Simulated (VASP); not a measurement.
# Sr2Rh (Fm-3m) in VASP: single point with PBEsol

Aim: the single point of Sr2Rh with PBEsol.

Everything below comes from runs of VASP 6.6.1. Logs are shortened: lines on timing, memory, paths and dates and some standing lists are left out, and cuts for length are marked.

### 1 The crystal as given

It takes space group Fm-3m (No. 225, cubic). Conventional cell: a = 7.193 Å, b = 7.193 Å, c = 7.193 Å, α = 90.00°, β = 90.00°, γ = 90.00°. Sr (site symmetry -43m) has 4 Rh at 3.11 Å as nearest neighbours. Around Rh (site symmetry m-3m) lie 8 Sr at 3.11 Å.

The cell comes from a database or a generator and needn't be the stable form of this composition.

### 2 Single point, PBEsol

INCAR reads:

```
SYSTEM = Sr2Rh
  PREC = Accurate
  ENCUT = 520
  EDIFF = 1E-6
  ISMEAR = 0
  SIGMA = 0.1
  LREAL = .False.
  LASPH = .True.
  NELM = 100
  ALGO = Fast
  ISIF = 2
  LWAVE = .False.
  LCHARG = .True.
  GGA = PS
  LELF = .True.
  LVHAR = .True.
  NBANDS = 24
```

KPOINTS reads:

```
Automatic mesh
0
Gamma
  10 10 10
  0 0 0
```

POSCAR reads:

```
Sr2Rh
1.0
    0.0000000000      3.5965058206      3.5965058206
    3.5965058206      0.0000000000      3.5965058206
    3.5965058206      3.5965058206      0.0000000000
Sr Rh
2 1
Direct
    0.7500000000      0.7500000000      0.7500000000
    0.2500000000      0.2500000000      0.2500000000
    0.0000000000      0.0000000000      0.0000000000
```

Potentials or basis: VASP PAW PBE potentials, release 64 (Sr_sv, Rh_pv).

On the command line:

```sh
$ cat potpaw_PBE.64/Sr_sv/POTCAR potpaw_PBE.64/Rh_pv/POTCAR > POTCAR
$ mpirun -np 1 vasp_std > vasp.out
```

OUTCAR:

```text
SYSTEM = Sr2Rh
   PREC = Accurate
   ENCUT = 520
   EDIFF = 1E-6
   ISMEAR = 0
   LREAL = .False.
   LASPH = .True.
   NELM = 100
   ISIF = 2
   GGA = PS

 ion  position               nearest neighbor table
   1  0.750  0.750  0.750-   3 3.11   3 3.11   3 3.11   3 3.11   2 3.60   2 3.60   2 3.60   2 3.60
                             2 3.60   2 3.60
   2  0.250  0.250  0.250-   3 3.11   3 3.11   3 3.11   3 3.11   1 3.60   1 3.60   1 3.60   1 3.60
                             1 3.60   1 3.60
   3  0.000  0.000  0.000-   1 3.11   1 3.11   1 3.11   2 3.11   2 3.11   2 3.11   2 3.11   1 3.11

  LATTYP: Found a face centered cubic cell.
 ALAT       =     7.1930116412

  Lattice vectors:

 A1 = (   0.0000000000,   3.5965058206,   3.5965058206)
 A2 = (   3.5965058206,   0.0000000000,   3.5965058206)
 A3 = (   3.5965058206,   3.5965058206,   0.0000000000)

Analysis of symmetry for initial positions (statically):
=====================================================================
 Subroutine PRICEL returns:
 Original cell was already a primitive cell.

 Routine SETGRP: Setting up the symmetry group for a
 face centered cubic supercell.

 Subroutine GETGRP returns: Found 48 space group operations
 (whereof 48 operations were pure point group operations)
 out of a pool of 48 trial point group operations.

The static configuration has the point symmetry O_h .

Analysis of symmetry for dynamics (positions and initial velocities):
=====================================================================
 Subroutine PRICEL returns:
 Original cell was already a primitive cell.

 Routine SETGRP: Setting up the symmetry group for a
 face centered cubic supercell.

 Subroutine GETGRP returns: Found 48 space group operations
 (whereof 48 operations were pure point group operations)
 out of a pool of 48 trial point group operations.

The dynamic configuration has the point symmetry O_h .

 Subroutine INISYM returns: Found 48 space group operations
 (whereof 48 operations are pure point group operations),
 and found     1 'primitive' translations

----------------------------------------------------------------------------------------

                                     Primitive cell

  volume of cell :      93.0406

  direct lattice vectors                    reciprocal lattice vectors
     0.000000000  3.596505821  3.596505821    -0.139023826  0.139023826  0.139023826
     3.596505821  0.000000000  3.596505821     0.139023826 -0.139023826  0.139023826
     3.596505821  3.596505821  0.000000000     0.139023826  0.139023826 -0.139023826

  length of vectors
     5.086227309  5.086227309  5.086227309     0.240796330  0.240796330  0.240796330

  position of ions in fractional coordinates (direct lattice)
     0.750000000  0.750000000  0.750000000
     0.250000000  0.250000000  0.250000000
     0.000000000  0.000000000  0.000000000

  ion indices of the primitive-cell ions
   primitive index   ion index
                 1           1
                 2           2
                 3           3

----------------------------------------------------------------------------------------

 KPOINTS: Automatic mesh

Automatic generation of k-mesh.
 Grid dimensions read from file:
 generate k-points for:   10   10   10

 Generating k-lattice:

  Cartesian coordinates                     Fractional coordinates (reciprocal lattice)
    -0.013902383  0.013902383  0.013902383     0.100000000  0.000000000  0.000000000
     0.013902383 -0.013902383  0.013902383     0.000000000  0.100000000  0.000000000
     0.013902383  0.013902383 -0.013902383     0.000000000  0.000000000  0.100000000

  Length of vectors
     0.024079633  0.024079633  0.024079633

  Shift w.r.t. Gamma in fractional coordinates (k-lattice)
     0.000000000  0.000000000  0.000000000

 Subroutine IBZKPT returns following result:
 ===========================================

 Found     47 irreducible k-points:

 Following reciprocal coordinates:
            Coordinates               Weight
  0.000000  0.000000  0.000000      1.000000
  0.100000  0.000000  0.000000      8.000000
  0.200000  0.000000  0.000000      8.000000
  0.300000  0.000000  0.000000      8.000000
  0.400000  0.000000  0.000000      8.000000
  0.500000  0.000000  0.000000      4.000000
[... 16 lines left out ...]
  0.300000  0.300000  0.000000      6.000000
  0.400000  0.300000  0.000000     24.000000
 [... further k-points ...]
   k-points           NKPTS =     47   k-points in BZ     NKDIM =     47   number of bands    NBANDS=     24
   number of dos      NEDOS =    301   number of ions     NIONS =      3
   total plane-waves  NPLWV =  64000
   dimension x,y,z NGX =    40 NGY =   40 NGZ =   40
   dimension x,y,z NGXF=    80 NGYF=   80 NGZF=   80
   ions per type =               2   1
   NGX,Y,Z   is equivalent  to a cutoff of  13.07, 13.07, 13.07 a.u.
   NGXF,Y,Z  is equivalent  to a cutoff of  26.15, 26.15, 26.15 a.u.
 SYSTEM =  Sr2Rh
   PREC   = accura    normal or accurate (medium, high low for compatibility)
   ISTART =      0    job   : 0-new  1-cont  2-samecut
   ICHARG =      2    charge: 1-file 2-atom 10-const
   ISPIN  =      1    spin polarized calculation?
   LNONCOLLINEAR =      F non collinear calculations
   LSORBIT =      F    spin-orbit coupling
   LASPH  =      T    aspherical Exc in radial PAW
   ENCUT  =  520.0 eV  38.22 Ry    6.18 a.u.   9.46  9.46  9.46*2*pi/ulx,y,z
   NELM   =    100;   NELMIN=  2; NELMDL= -5     # of ELM steps
   EDIFF  = 0.1E-05   stopping-criterion for ELM
   LREAL  =      F    real-space projection
   EDIFFG = 0.1E-04   stopping-criterion for IOM
   NSW    =      0    number of steps for IOM
   IBRION =     -1    ionic relax: 0-MD 1-quasi-New 2-CG
   NFREE  =      0    steps in history (QN), initial steepest desc. (CG)
   ISIF   =      2    stress and relaxation
   ISYM   =      2    0-nonsym 1-usesym 2-fastsym
   POTIM  = 0.5000    time-step for ionic-motion
   TEBEG  =    0.0;   TEEND  =   0.0 temperature during run
   PSTRESS=    0.0 pullay stress
   NELECT =      35.0000    total number of electrons
   NUPDOWN=      -1.0000    fix difference up-down
   EMIN   =  10.00;   EMAX   =-10.00  energy-range for DOS
   EFERMI =   0.00;   METHOD = LEGACY
   ISMEAR =     0;   SIGMA  =   0.10  broadening in eV -4-tet -1-fermi 0-gaus
   EFERMI_NEDOS =   21; number of points for ismear=-14 and -15
   IALGO  =     68    algorithm
   IMIX   =      4    mixing-type and parameters
     AMIX     =   0.40;   BMIX     =  1.00
     AMIX_MAG =   1.60;   BMIX_MAG =  1.00
  volume/ion in A,a.u.               =      31.01       209.29
  Fermi-wavevector in a.u.,A,eV,Ry     =   1.181789  2.233258 19.002252  1.396626
  Thomas-Fermi vector in A             =   2.318056
   LORBIT       =      0    0 simple, 1 ext, 2 COOP (PROOUT), +10 PAW based schemes
   GGA     = PS    functional components
   LHFCALC =     F    Hartree Fock is set to
   AEXX    =    0.0000 exact exchange contribution
   IVDW    =     0    specifies the selected vdW correction
   LEPSILON=     F    determine dielectric tensor
   LRPA    =     F    only Hartree local field effects (RPA)
 non-spin polarized calculation
 RMM-DIIS sequential band-by-band and
 Gauss-broadening in eV      SIGMA  =   0.10
  energy-cutoff  :      520.00
  volume of cell :       93.04
 maximum number of plane-waves:      2533
 NGX is ok and might be reduce to    40
   NGX = 19   NGY = 19   NGZ = 19

 number of electron      35.0000002 magnetization

 Free energy of the ion-electron system (eV)
  ---------------------------------------------------
  ext. energy  EPLUGINS =         0.00000000
  ---------------------------------------------------
  free energy    TOTEN  =       -11.97816875 eV

  energy without entropy =      -11.96383989  energy(sigma->0) =      -11.97100432

 E-fermi :   3.2089     XC(G=0):  -9.3067

 val. band max:        3.1908887300   @ k =   0.5000   0.3000   0.1000
 cond. band min:       3.2166390270   @ k =   0.3000   0.2000   0.0000
 fundamental gap:      0.0257502970
 Fermi energy:         3.2088645643

 k-point     1 :       0.0000    0.0000    0.0000
  band No.  band energies     occupation
      1     -41.7019      2.00000
      2     -41.7019      2.00000
      3     -41.7019      2.00000
      4     -31.9280      2.00000
      5     -31.7966      2.00000
      6     -14.1749      2.00000
[... 16 lines left out ...]
     23       8.2303      0.00000
     24      10.1729      0.00000

 k-point     2 :       0.1000    0.0000    0.0000
  band No.  band energies     occupation
      1     -41.7019      2.00000
      2     -41.7019      2.00000
      3     -41.7019      2.00000
      4     -31.9246      2.00000
      5     -31.7998      2.00000
      6     -14.1663      2.00000
[... 16 lines left out ...]
     23       8.5434      0.00000
     24       9.6212      0.00000

 k-point     3 :       0.2000    0.0000    0.0000
  band No.  band energies     occupation
      1     -41.7021      2.00000
      2     -41.7019      2.00000
      3     -41.7019      2.00000
      4     -31.9147      2.00000
      5     -31.8089      2.00000
      6     -14.1417      2.00000
[... 16 lines left out ...]
     23       8.5775      0.00000
     24       9.2693      0.00000
[... 514 lines left out ...]
 k-point    23 :       0.3000    0.3000    0.0000
  band No.  band energies     occupation
      1     -41.7023      2.00000
      2     -41.7020      2.00000
      3     -41.7020      2.00000
      4     -31.8971      2.00000
      5     -31.8247      2.00000
      6     -14.2144      2.00000
[... 16 lines left out ...]
     23       7.1819      0.00000
     24       7.9775      0.00000

 k-point    24 :       0.4000    0.3000    0.0000
  band No.  band energies     occupation
      1     -41.7024      2.00000
      2     -41.7020      2.00000
      3     -41.7020      2.00000
      4     -31.8884      2.00000
      5     -31.8327      2.00000
      6     -14.2220      2.00000
[... 16 lines left out ...]
     23       6.8973      0.00000
     24       7.6525      0.00000

 [... further k-points ...]

------------------------ aborting loop because EDIFF is reached ----------------------------------------

  FORCE on cell =-STRESS in cart. coord.  units (eV):
  Direction    XX          YY          ZZ          XY          YZ          ZX
  --------------------------------------------------------------------------------------
  -------------------------------------------------------------------------------------
  Total        0.1165866      0.1165866      0.1165866      0.0000000      0.0000000     -0.0000000
  in kB        2.0076446      2.0076446      2.0076446      0.0000000      0.0000000     -0.0000000
  external PRESSURE =       2.0076446 kB  Pullay stress =       0.0000000 kB

 VOLUME and BASIS-vectors are now :
 -----------------------------------------------------------------------------
  energy-cutoff  :      520.00
  volume of cell :       93.04
      direct lattice vectors                 reciprocal lattice vectors
     0.000000000  3.596505821  3.596505821    -0.139023826  0.139023826  0.139023826
     3.596505821  0.000000000  3.596505821     0.139023826 -0.139023826  0.139023826
     3.596505821  3.596505821  0.000000000     0.139023826  0.139023826 -0.139023826

 POSITION                                       TOTAL-FORCE (eV/Angst)
 -----------------------------------------------------------------------------------
      5.39476      5.39476      5.39476        -0.000000     -0.000000     -0.000000
      1.79825      1.79825      1.79825         0.000000      0.000000      0.000000
      0.00000      0.00000      0.00000         0.000000     -0.000000      0.000000
 -----------------------------------------------------------------------------------
    total drift:                               -0.000000      0.000000      0.000000

  FREE ENERGIE OF THE ION-ELECTRON SYSTEM (eV)
  ---------------------------------------------------
  free  energy   TOTEN  =       -11.9781687475 eV

  energy  without entropy=      -11.9638398857  energy(sigma->0) =      -11.97100432
```

It took 4.7 min on 1 thread of Intel Xeon Platinum 8259CL at 2.50GHz (Skylake/Cascade Lake), shared host; peak memory 0.3 GiB.

What came out:

```yaml
Free_energy: -11.9782 eV
Pressure: 0.2 GPa
Band_gap_on_the_k_mesh: none (metal or under the smearing width)
```

Levels at points of the mesh, in eV from the Fermi level:
```
           k point  band 15  band 16  band 17  band 18  band 19  band 20  band 21  band 22
(0.00, 0.00, 0.00)    -1.08    -1.08    -1.08     0.63     0.63     0.63     2.77     2.77
(0.50, 0.00, 0.00)    -1.26    -1.22    -1.22    -0.80     1.89     1.89     3.54     3.54
(0.50, 0.50, 0.00)    -1.23    -1.03    -1.01    -0.88     1.68     2.11     2.93     2.93
```

Caveat: the PAW data sets were made with another functional, which shifts forces and pressure a little.
